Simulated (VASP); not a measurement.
# A VASP study of VO2 (PBEsol + U): structure first, properties next, part 10 of 14

What structure does VO2 take at this level, and what are its properties? The start is a cell from a database of measured crystal structures.

VASP 6.6.1, plane waves and PAW; the level of theory is named at each step.

Still holding for the runs below: The magnetic order is the lowest of the few collinear ones that converged above; longer or canted patterns were not tried.

So far, gap on the k-mesh (eV): step 2 (magnetic order: ferromagnetic) 1.48; step 6 (magnetic order: antiferromagnetic, q = (1/2, 1/2, 0)) 1.57; step 9 (full relaxation (PBEsol + U)) 1.29; step 10 (second relaxation) 1.25; step 11 (single point with fields (PBEsol + U)) 1.25.

The database entry behind the starting cell differs from later determinations by our own check (a about 0.6 % short), so it need not match the best structure at ambient conditions.

### Step 12. Band structure (PBEsol + U)

Level of this step: PBEsol, DFT+U (V d 5 eV), spin-polarised from a ferromagnetic start; plane waves and PAW (V_sv, O) (VASP).

Levels along the symmetry lines show where the bands peak and cross; KPOINTS_OPT computes them in the converged potential.

INCAR reads:

```
SYSTEM = VO2
PREC = Accurate
ENCUT = 520
EDIFF = 1E-06
NELM = 100
ISMEAR = 0
SIGMA = 0.05
LREAL = .FALSE.
ALGO = Normal
GGA = PS
NBANDS = 46
ISPIN = 2
MAGMOM = 1.089 1.089 -0.056 -0.056 -0.056 -0.056
LDAU = .TRUE.
LDAUTYPE = 2
LDAUL = 2 -1
LDAUU = 5 0
LDAUJ = 0 0
LDAUPRINT = 1
LASPH = .TRUE.
LMAXMIX = 4
LORBIT = 11
LWAVE = .FALSE.
LCHARG = .FALSE.
KPAR = 8
```

POSCAR reads:

```
VO2
1.0
    4.4775471538      0.0000000000      0.0000000000
    0.0000000000      4.4775471538      0.0000000000
    0.0000000000      0.0000000000      3.0190919080
V O
2 4
Direct
    0.0000000000      0.0000000000      0.0000000000
    0.5000000000      0.5000000000      0.5000000000
    0.3003669100      0.3003669100      0.0000000000
    0.1996330900      0.8003669100      0.5000000000
    0.6996330900      0.6996330900      0.0000000000
    0.8003669100      0.1996330900      0.5000000000
```

KPOINTS reads:

```
Automatic mesh
0
Gamma
5 5 7
0 0 0
```

KPOINTS_OPT reads:

```
Line mode
16
Line-mode
Reciprocal
  0.00000000   0.00000000   0.00000000 GAMMA
  0.00000000   0.50000000   0.00000000 X

  0.00000000   0.50000000   0.00000000 X
  0.50000000   0.50000000   0.00000000 M

  0.50000000   0.50000000   0.00000000 M
  0.00000000   0.00000000   0.00000000 GAMMA

  0.00000000   0.00000000   0.00000000 GAMMA
  0.00000000   0.00000000   0.50000000 Z

  0.00000000   0.00000000   0.50000000 Z
  0.00000000   0.50000000   0.50000000 R

  0.00000000   0.50000000   0.50000000 R
  0.50000000   0.50000000   0.50000000 A

  0.50000000   0.50000000   0.50000000 A
  0.00000000   0.00000000   0.50000000 Z

  0.00000000   0.50000000   0.00000000 X
  0.00000000   0.50000000   0.50000000 R

  0.50000000   0.50000000   0.00000000 M
  0.50000000   0.50000000   0.50000000 A
```

Potentials, in the order of the species: V_sv and O (PBE family, release 64).

The run is started by

```bash
> mpirun -np 8 vasp_std
```

Output:

```text
[... set-up lines as in an earlier step ...]
 entering main loop
       N       E                     dE             d eps       ncg     rms          rms(c)
DAV:   1     0.600135691744E+03    0.60014E+03   -0.25461E+04  4432   0.118E+03
DAV:   2    -0.214456209260E+02   -0.62158E+03   -0.58033E+03  4610   0.397E+02
DAV:   3    -0.623747513143E+02   -0.40929E+02   -0.40265E+02  5016   0.112E+02
DAV:   4    -0.627871194515E+02   -0.41237E+00   -0.41193E+00  4790   0.120E+01
DAV:   5    -0.627897670177E+02   -0.26476E-02   -0.26475E-02  4770   0.101E+00    0.446E+01
DAV:   6    -0.481222314258E+02    0.14668E+02   -0.40205E+01  5350   0.607E+01    0.223E+01
DAV:   7    -0.470928440885E+02    0.10294E+01   -0.18415E+01  4602   0.415E+01    0.188E+01
DAV:   8    -0.464708599860E+02    0.62198E+00   -0.15054E+00  4680   0.116E+01    0.772E+00
DAV:   9    -0.463836786899E+02    0.87181E-01   -0.37378E-01  4826   0.672E+00    0.238E+00
DAV:  10    -0.464724518701E+02   -0.88773E-01   -0.99993E-02  4632   0.217E+00    0.157E+00
DAV:  11    -0.464949779742E+02   -0.22526E-01   -0.15680E-02  4814   0.106E+00    0.481E-01
DAV:  12    -0.464965206299E+02   -0.15427E-02   -0.72977E-03  4638   0.724E-01    0.198E-01
DAV:  13    -0.464966463498E+02   -0.12572E-03   -0.40204E-04  4722   0.153E-01    0.962E-02
DAV:  14    -0.464967120860E+02   -0.65736E-04   -0.15900E-04  4712   0.720E-02    0.412E-02
DAV:  15    -0.464967263228E+02   -0.14237E-04   -0.20951E-05  4874   0.444E-02    0.332E-02
DAV:  16    -0.464967359484E+02   -0.96256E-05   -0.12921E-05  4632   0.356E-02    0.759E-03
DAV:  17    -0.464967363408E+02   -0.39239E-06   -0.12463E-06  3490   0.938E-03
   1 F= -.46496736E+02 E0= -.46496736E+02  d E =-.585571E-29  mag=     2.0000
 Start KPOINTS_OPT (optional k-point list driver)
k-point batch [1-24\144]
       N       E                     dE             ncg
DAV:   1    -0.118789756326E+04   -0.15924E+05     4432
DAV:   2    -0.156919090917E+05   -0.14504E+05     4548
DAV:   3    -0.165913051076E+05   -0.89940E+03     5142
DAV:   4    -0.166007231389E+05   -0.94180E+01     4966
DAV:   5    -0.166007819271E+05   -0.58788E-01     4746
DAV:   6    -0.166007828320E+05   -0.90500E-03     4986
DAV:   7    -0.166007828534E+05   -0.21356E-04     3758
DAV:   8    -0.166007828540E+05   -0.57015E-06     3420
[...]
k-point batch [121-144\144]
       N       E                     dE             ncg
DAV:   1    -0.166500184890E+04   -0.43173E+05     4424
DAV:   2    -0.157806308736E+05   -0.14116E+05     4634
DAV:   3    -0.166276229333E+05   -0.84699E+03     5206
DAV:   4    -0.166362246030E+05   -0.86017E+01     4626
DAV:   5    -0.166362765326E+05   -0.51930E-01     4734
DAV:   6    -0.166362772978E+05   -0.76518E-03     4670
DAV:   7    -0.166362773149E+05   -0.17124E-04     3630
DAV:   8    -0.166362773154E+05   -0.42721E-06     3068
```

Wall time 74 s (8 MPI ranks of AMD EPYC 7R43, shared host); peak memory 2.5 GiB; 9.5 min of CPU time.

OUTCAR, selected parts (step 12):

```text
   k-points           NKPTS =     24   k-points in BZ     NKDIM =     24   number of bands    NBANDS=     46

   NELECT =      50.0000    total number of electrons

atom =   1  type =  1  l = 2

 onsite density matrix

spin component  1

  0.5455  0.0000  0.2543  0.0000  0.0000
  0.0000  0.2127  0.0000 -0.0798  0.0000
  0.2543  0.0000  0.7726  0.0000 -0.0000
  0.0000 -0.0798  0.0000  0.2127  0.0000
  0.0000  0.0000 -0.0000  0.0000  0.1569

spin component  2

  0.2272  0.0000 -0.1169  0.0000 -0.0000
  0.0000  0.1826  0.0000 -0.0805  0.0000
 -0.1169  0.0000  0.1298  0.0000 -0.0000
  0.0000 -0.0805  0.0000  0.1826  0.0000
 -0.0000  0.0000 -0.0000  0.0000  0.1144

 occupancies and eigenvectors

  o =  0.0519  v =  0.0000  0.0000  0.0000  0.0000  0.0000 -0.5547 -0.0000 -0.8320  0.0000 -0.0000      0.0000  0.0000  0.0000  0.0000  0.0000  0.0000  0.0000  0.0000  0.0000  0.0000
  o =  0.1021  v =  0.0000  0.0000  0.0000  0.0000  0.0000  0.0000 -0.7071  0.0000 -0.7071  0.0000      0.0000  0.0000  0.0000  0.0000  0.0000  0.0000  0.0000  0.0000  0.0000  0.0000
  o =  0.1144  v =  0.0000  0.0000  0.0000  0.0000  0.0000 -0.0000  0.0000 -0.0000  0.0000  1.0000      0.0000  0.0000  0.0000  0.0000  0.0000  0.0000  0.0000  0.0000  0.0000  0.0000
  o =  0.1329  v =  0.0000  0.7071 -0.0000  0.7071 -0.0000  0.0000  0.0000  0.0000  0.0000  0.0000      0.0000  0.0000  0.0000  0.0000  0.0000  0.0000  0.0000  0.0000  0.0000  0.0000
  o =  0.1569  v = -0.0000  0.0000  0.0000  0.0000  1.0000  0.0000  0.0000  0.0000  0.0000  0.0000      0.0000  0.0000  0.0000  0.0000  0.0000  0.0000  0.0000  0.0000  0.0000  0.0000
  o =  0.2631  v =  0.0000  0.0000  0.0000  0.0000  0.0000  0.0000  0.7071  0.0000 -0.7071 -0.0000      0.0000  0.0000  0.0000  0.0000  0.0000  0.0000  0.0000  0.0000  0.0000  0.0000
  o =  0.2925  v = -0.0000  0.7071  0.0000 -0.7071  0.0000  0.0000  0.0000  0.0000  0.0000  0.0000      0.0000  0.0000  0.0000  0.0000  0.0000  0.0000  0.0000  0.0000  0.0000  0.0000
  o =  0.3051  v =  0.0000  0.0000  0.0000  0.0000  0.0000 -0.8320 -0.0000  0.5547  0.0000 -0.0000      0.0000  0.0000  0.0000  0.0000  0.0000  0.0000  0.0000  0.0000  0.0000  0.0000
  o =  0.3805  v = -0.8390  0.0000  0.5442  0.0000 -0.0000  0.0000  0.0000  0.0000  0.0000  0.0000      0.0000  0.0000  0.0000  0.0000  0.0000  0.0000  0.0000  0.0000  0.0000  0.0000
  o =  0.9376  v = -0.5442 -0.0000 -0.8390  0.0000  0.0000  0.0000  0.0000  0.0000  0.0000  0.0000      0.0000  0.0000  0.0000  0.0000  0.0000  0.0000  0.0000  0.0000  0.0000  0.0000

atom =   2  type =  1  l = 2

 onsite density matrix

spin component  1

  0.5455  0.0000 -0.2543  0.0000  0.0000
  0.0000  0.2127  0.0000  0.0798  0.0000
 -0.2543  0.0000  0.7726  0.0000  0.0000
  0.0000  0.0798  0.0000  0.2127  0.0000
  0.0000  0.0000  0.0000  0.0000  0.1569

spin component  2

  0.2272  0.0000  0.1169  0.0000  0.0000
  0.0000  0.1826  0.0000  0.0805  0.0000
  0.1169  0.0000  0.1298  0.0000  0.0000
  0.0000  0.0805  0.0000  0.1826  0.0000
  0.0000  0.0000  0.0000  0.0000  0.1144

 occupancies and eigenvectors

  o =  0.0519  v =  0.0000  0.0000  0.0000  0.0000  0.0000 -0.5547  0.0000  0.8320  0.0000 -0.0000      0.0000  0.0000  0.0000  0.0000  0.0000  0.0000  0.0000  0.0000  0.0000  0.0000
  o =  0.1021  v =  0.0000  0.0000  0.0000  0.0000  0.0000  0.0000  0.7071  0.0000 -0.7071  0.0000      0.0000  0.0000  0.0000  0.0000  0.0000  0.0000  0.0000  0.0000  0.0000  0.0000
  o =  0.1144  v =  0.0000  0.0000  0.0000  0.0000  0.0000 -0.0000 -0.0000  0.0000  0.0000  1.0000      0.0000  0.0000  0.0000  0.0000  0.0000  0.0000  0.0000  0.0000  0.0000  0.0000
  o =  0.1329  v =  0.0000  0.7071  0.0000 -0.7071  0.0000  0.0000  0.0000  0.0000  0.0000  0.0000      0.0000  0.0000  0.0000  0.0000  0.0000  0.0000  0.0000  0.0000  0.0000  0.0000
  o =  0.1569  v =  0.0000  0.0000  0.0000  0.0000 -1.0000  0.0000  0.0000  0.0000  0.0000  0.0000      0.0000  0.0000  0.0000  0.0000  0.0000  0.0000  0.0000  0.0000  0.0000  0.0000
  o =  0.2631  v =  0.0000  0.0000  0.0000  0.0000  0.0000  0.0000 -0.7071  0.0000 -0.7071 -0.0000      0.0000  0.0000  0.0000  0.0000  0.0000  0.0000  0.0000  0.0000  0.0000  0.0000
  o =  0.2925  v =  0.0000 -0.7071  0.0000 -0.7071 -0.0000  0.0000  0.0000  0.0000  0.0000  0.0000      0.0000  0.0000  0.0000  0.0000  0.0000  0.0000  0.0000  0.0000  0.0000  0.0000
  o =  0.3051  v =  0.0000  0.0000  0.0000  0.0000  0.0000 -0.8320  0.0000 -0.5547  0.0000 -0.0000      0.0000  0.0000  0.0000  0.0000  0.0000  0.0000  0.0000  0.0000  0.0000  0.0000
  o =  0.3805  v = -0.8390  0.0000 -0.5442  0.0000 -0.0000  0.0000  0.0000  0.0000  0.0000  0.0000      0.0000  0.0000  0.0000  0.0000  0.0000  0.0000  0.0000  0.0000  0.0000  0.0000
  o =  0.9376  v = -0.5442 -0.0000  0.8390  0.0000  0.0000  0.0000  0.0000  0.0000  0.0000  0.0000      0.0000  0.0000  0.0000  0.0000  0.0000  0.0000  0.0000  0.0000  0.0000  0.0000

 E-fermi :   5.4342

 spin component 1
 k-point     1 :       0.0000    0.0000    0.0000
  band No.  band energies     occupation
    ...
     22       3.3857      1.00000
     23       4.0629      1.00000
     24       4.4893      1.00000
     25       4.4893      1.00000
     26       5.0538      1.00000
     27       6.5129      0.00000
     28       6.6277      0.00000
     29       6.6277      0.00000
     30       7.3929      0.00000
     31       8.6905      0.00000
    ...

 k-point     2 :       0.2000    0.0000    0.0000
  band No.  band energies     occupation
    ...
     22       3.5147      1.00000
     23       3.7262      1.00000
     24       3.9548      1.00000
     25       4.3068      1.00000
     26       4.8761      1.00000
     27       6.8058      0.00000
     28       6.8073      0.00000
     29       6.9163      0.00000
     30       7.8905      0.00000
     31       8.4984      0.00000
    ...

  Total       -0.0191009     -0.0191009      0.0137606     -0.0000000      0.0000000      0.0000000
  in kB       -0.5055995     -0.5055995      0.3642438     -0.0000000      0.0000000      0.0000000
  external PRESSURE =      -0.2156517 kB  Pullay stress =       0.0000000 kB

 POSITION                                       TOTAL-FORCE (eV/Angst)
 -----------------------------------------------------------------------------------
      0.00000      0.00000      0.00000         0.000000     -0.000000      0.000000
      2.23877      2.23877      1.50955         0.000000     -0.000000      0.000000
      1.34491      1.34491      0.00000         0.003239      0.003239      0.000000
      0.89387      3.58368      1.50955        -0.003239      0.003239      0.000000
      3.13264      3.13264      0.00000        -0.003239     -0.003239     -0.000000
      3.58368      0.89387      1.50955         0.003239     -0.003239     -0.000000
 -----------------------------------------------------------------------------------
    total drift:                                0.000000      0.000000      0.000000

  FREE ENERGIE OF THE ION-ELECTRON SYSTEM (eV)
  ---------------------------------------------------
  free  energy   TOTEN  =       -46.4967363408 eV

  energy  without entropy=      -46.4967363408  energy(sigma->0) =      -46.49673634

[... 10 parts as in an earlier step ...]

[... 12 further parts left out ...]
```

Numbers from this step:

| Item | Value |
| --- | --- |
| bands | 46 |
| Fermi energy | 5.434 eV |
| pressure | -0.02157 GPa |
| least gap on mesh and path | 1.166 eV |
| least direct gap on mesh and path | 1.459 eV |
| conduction bottom at k | 0, 0.5, 0.5 |

Spin up. Electronic bands along the path, in eV, zero at the valence-band top; v1 is the highest filled band, c1 the lowest empty one:

| point | v4 | v3 | v2 | v1 | c1 | c2 | c3 | c4 |
| --- | --- | --- | --- | --- | --- | --- | --- | --- |
| Γ | -0.99 | -0.56 | -0.56 | 0.00 | 1.46 | 1.57 | 1.57 | 2.34 |
| 0.47 of the way | -1.43 | -1.20 | -0.79 | -0.24 | 1.81 | 1.84 | 1.94 | 2.98 |
| X | -1.23 | -1.23 | -0.81 | -0.81 | 2.24 | 2.24 | 2.61 | 2.61 |
| 0.53 of the way | -1.63 | -1.63 | -1.12 | -1.12 | 1.88 | 1.88 | 2.84 | 2.84 |
| M | -1.84 | -1.84 | -1.45 | -1.45 | 1.60 | 1.60 | 2.98 | 2.98 |
| 0.47 of the way | -1.63 | -1.32 | -1.12 | -0.64 | 1.59 | 2.25 | 2.34 | 3.19 |
| Γ | -0.99 | -0.56 | -0.56 | 0.00 | 1.46 | 1.57 | 1.57 | 2.34 |
| 0.47 of the way | -1.56 | -1.47 | -1.01 | -0.68 | 1.55 | 2.28 | 2.28 | 2.89 |
| Z | -1.65 | -1.65 | -1.61 | -1.61 | 2.37 | 2.37 | 2.94 | 2.94 |
| 0.53 of the way | -1.86 | -1.86 | -1.54 | -1.54 | 1.75 | 1.75 | 2.99 | 2.99 |
| R | -1.59 | -1.59 | -1.17 | -1.17 | 1.17 | 1.17 | 3.01 | 3.01 |
| 0.47 of the way | -1.60 | -1.60 | -1.00 | -1.00 | 1.43 | 1.43 | 2.87 | 2.87 |
| A | -1.56 | -1.56 | -0.74 | -0.74 | 1.98 | 1.98 | 2.37 | 2.37 |
| 0.47 of the way | -1.64 | -1.61 | -1.41 | -1.32 | 1.45 | 2.15 | 2.34 | 3.18 |
| Z | -1.65 | -1.65 | -1.61 | -1.61 | 2.37 | 2.37 | 2.94 | 2.94 |
| jump to X | -1.23 | -1.23 | -0.81 | -0.81 | 2.24 | 2.24 | 2.61 | 2.61 |
| 0.53 of the way | -1.20 | -1.20 | -0.61 | -0.61 | 1.72 | 1.72 | 2.81 | 2.81 |
| R | -1.59 | -1.59 | -1.17 | -1.17 | 1.17 | 1.17 | 3.01 | 3.01 |
| jump to M | -1.84 | -1.84 | -1.45 | -1.45 | 1.60 | 1.60 | 2.98 | 2.98 |
| 0.53 of the way | -1.54 | -1.54 | -1.38 | -1.38 | 2.07 | 2.07 | 2.47 | 2.47 |
| A | -1.56 | -1.56 | -0.74 | -0.74 | 1.98 | 1.98 | 2.37 | 2.37 |

Of the projections kept (V, O), the largest for each band there; the rest of the weight can lie on other orbitals:

| point | v4 | v3 | v2 | v1 | c1 | c2 | c3 | c4 |
| --- | --- | --- | --- | --- | --- | --- | --- | --- |
| Γ | O 0.96 | O 0.99 | O 0.99 | O 1.00 | V 1.00 | V 1.00 | V 1.00 | V 0.91 |
| X | V 0.72 | V 0.72 | O 0.91 | O 0.91 | V 0.89 | V 0.89 | V 0.86 | V 0.86 |
| M | O 0.92 | O 0.92 | O 0.92 | O 0.92 | V 1.00 | V 1.00 | V 0.75 | V 0.75 |
| Γ | O 0.96 | O 0.99 | O 0.99 | O 1.00 | V 1.00 | V 1.00 | V 1.00 | V 0.91 |
| Z | O 0.87 | O 0.87 | V 0.91 | V 0.91 | V 0.83 | V 0.83 | V 0.75 | V 0.75 |
| R | V 0.86 | V 0.86 | O 0.99 | O 0.99 | V 0.98 | V 0.98 | V 0.79 | V 0.79 |

Spin down. The electronic bands at the labelled points (eV, zero at the valence-band top; v1 is the highest filled band, c1 the lowest empty one):

| point | v4 | v3 | v2 | v1 | c1 | c2 | c3 | c4 |
| --- | --- | --- | --- | --- | --- | --- | --- | --- |
| Γ | -1.05 | -0.67 | -0.67 | -0.14 | 2.41 | 2.43 | 2.43 | 2.92 |
| 0.47 of the way | -1.51 | -1.42 | -0.99 | -0.37 | 2.65 | 2.70 | 2.75 | 3.21 |
| X | -2.18 | -2.18 | -0.93 | -0.93 | 3.05 | 3.05 | 3.37 | 3.37 |
| 0.53 of the way | -2.01 | -2.01 | -1.36 | -1.36 | 2.71 | 2.71 | 3.19 | 3.19 |
| M | -1.88 | -1.88 | -1.51 | -1.51 | 2.46 | 2.46 | 2.81 | 2.81 |
| 0.47 of the way | -2.09 | -1.64 | -1.29 | -0.74 | 2.45 | 2.92 | 3.05 | 3.12 |
| Γ | -1.05 | -0.67 | -0.67 | -0.14 | 2.41 | 2.43 | 2.43 | 2.92 |
| 0.47 of the way | -2.31 | -1.51 | -1.51 | -0.77 | 2.44 | 2.96 | 2.96 | 3.08 |
| Z | -2.79 | -2.79 | -1.67 | -1.67 | 3.16 | 3.16 | 3.60 | 3.60 |
| 0.53 of the way | -2.11 | -2.11 | -1.77 | -1.77 | 2.54 | 2.54 | 3.71 | 3.71 |
| R | -2.18 | -2.18 | -1.28 | -1.28 | 2.04 | 2.04 | 3.74 | 3.74 |
| 0.47 of the way | -1.81 | -1.81 | -1.09 | -1.09 | 2.27 | 2.27 | 3.59 | 3.59 |
| A | -1.54 | -1.54 | -0.81 | -0.81 | 2.77 | 2.77 | 3.12 | 3.12 |
| 0.47 of the way | -2.13 | -1.62 | -1.52 | -1.39 | 2.27 | 2.94 | 3.05 | 3.89 |
| Z | -2.79 | -2.79 | -1.67 | -1.67 | 3.16 | 3.16 | 3.60 | 3.60 |
| jump to X | -2.18 | -2.18 | -0.93 | -0.93 | 3.05 | 3.05 | 3.37 | 3.37 |
| 0.53 of the way | -2.13 | -2.13 | -1.05 | -1.05 | 2.53 | 2.53 | 3.58 | 3.58 |
| R | -2.18 | -2.18 | -1.28 | -1.28 | 2.04 | 2.04 | 3.74 | 3.74 |
| jump to M | -1.88 | -1.88 | -1.51 | -1.51 | 2.46 | 2.46 | 2.81 | 2.81 |
| 0.53 of the way | -1.87 | -1.87 | -1.58 | -1.58 | 2.83 | 2.83 | 3.22 | 3.22 |
| A | -1.54 | -1.54 | -0.81 | -0.81 | 2.77 | 2.77 | 3.12 | 3.12 |

Of the projections kept (V, O), the largest for each band there; the rest of the weight can lie on other orbitals:

| point | v4 | v3 | v2 | v1 | c1 | c2 | c3 | c4 |
| --- | --- | --- | --- | --- | --- | --- | --- | --- |
| Γ | O 0.96 | O 0.98 | O 0.98 | O 1.00 | V 1.00 | V 1.00 | V 1.00 | V 0.95 |
| X | O 0.82 | O 0.82 | O 0.97 | O 0.97 | V 0.92 | V 0.92 | V 0.90 | V 0.90 |
| M | O 0.93 | O 0.93 | O 0.93 | O 0.93 | V 1.00 | V 1.00 | V 0.97 | V 0.97 |
| Γ | O 0.96 | O 0.98 | O 0.98 | O 1.00 | V 1.00 | V 1.00 | V 1.00 | V 0.95 |
| Z | O 0.83 | O 0.83 | O 0.89 | O 0.89 | V 0.86 | V 0.86 | V 0.78 | V 0.78 |
| R | O 0.76 | O 0.76 | O 0.99 | O 0.99 | V 0.99 | V 0.99 | V 0.83 | V 0.83 |

The path lowers the gap by 0.08 eV against the mesh alone, so a band edge lies off the mesh.

Spin up: The path shows an indirect gap of 1.17 eV (valence top at Γ, conduction bottom at R). The least direct gap is 1.46 eV. Spin down: On this path the gap is indirect, 2.19 eV, with the valence top at Γ and the conduction bottom at R. The least direct gap is 2.55 eV.

(Continued in part 11 of 14.)

[Lines on the potential files, build, host, timing and source positions are cut from VASP's logs without a mark.]

[Logs are printed without paths, hosts, clocks, repeated set-up lines and the standing remarks that a program may print on its own settings, such as how far it seeks lower states.]

[Hosts, paths, dates, database ids (printed as entryN), source tags and the programs' standing remarks are cut or masked in the printed files.]

[A measured line is paired with the nearest computed mode of its activity, which favours agreement.]

[In band tables of VASP the shares of atoms and orbitals are scaled to a sum of 1 inside the atoms' spheres.]
